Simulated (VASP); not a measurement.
Write the native input for VASP 6.6.1 that does the following.

```
Task                   : md scan
Functional             : LDA
Potentials or basis    : VASP PAW LDA potentials, release 64 (In_d, P)
Cutoff                 : 260 eV
k mesh                 : 8 × 8 × 8
Occupations            : gaussian, width 0.03 eV
Spin                   : no spin polarisation
Mode name              : optical mode at Gamma along x
Step ang               : 0.01
Start ang              : -0.04
Mode mass amu          : 24.3933
Ladder                 : scan
Ladder role            : point
Ladder axis            : EDIFF
Ladder value           : 1e-08
Further INCAR settings : ALGO = Normal; EDIFF = 1e-08; ISYM = 0; IBRION = 0; POTIM = 1; NSW = 9
```

The structure of InP lies in POSCAR:

```
InP
1.0
    0.0000000000      2.7688340000      2.7688340000
    2.7688340000      0.0000000000      2.7688340000
    2.7688340000      2.7688340000      0.0000000000
In P
1 1
Direct
    0.0015345960     -0.0015345960     -0.0015345960
    0.4943113388      0.5056886612      0.5056886612

    0.0021245207   0.0000000000   0.0000000000
   -0.0078754793   0.0000000000   0.0000000000
```

Measurements of this composition are mostly on another form, of space group No. 216.

One way to write it, as run:

INCAR

```
GGA = CA ; PREC = Accurate
ENCUT = 260 ; EDIFF = 1E-8
ALGO = Normal ; LREAL = F
LASPH = T ; ISMEAR = 0
SIGMA = 0.03 ; ISYM = 0
LWAVE = F ; LCHARG = F
IBRION = 0 ; SMASS = -2
POTIM = 1 ; NSW = 9
NELMIN = 4 ; KPAR = 2
```

KPOINTS

```
Automatic mesh
0
Gamma
  8 8 8
  0 0 0
```

Potentials or basis: VASP PAW LDA potentials, release 64 (In_d, P).

Run with:

```sh
$ cat potpaw_LDA.64/In_d/POTCAR potpaw_LDA.64/P/POTCAR > POTCAR
$ mpirun -np 2 vasp_std > vasp.out
```

Run time: 61 s on 2 MPI ranks on Intel(R) Xeon(R) Platinum 8488C (Sapphire Rapids) (shared host), peak memory 0.21 GiB a rank.
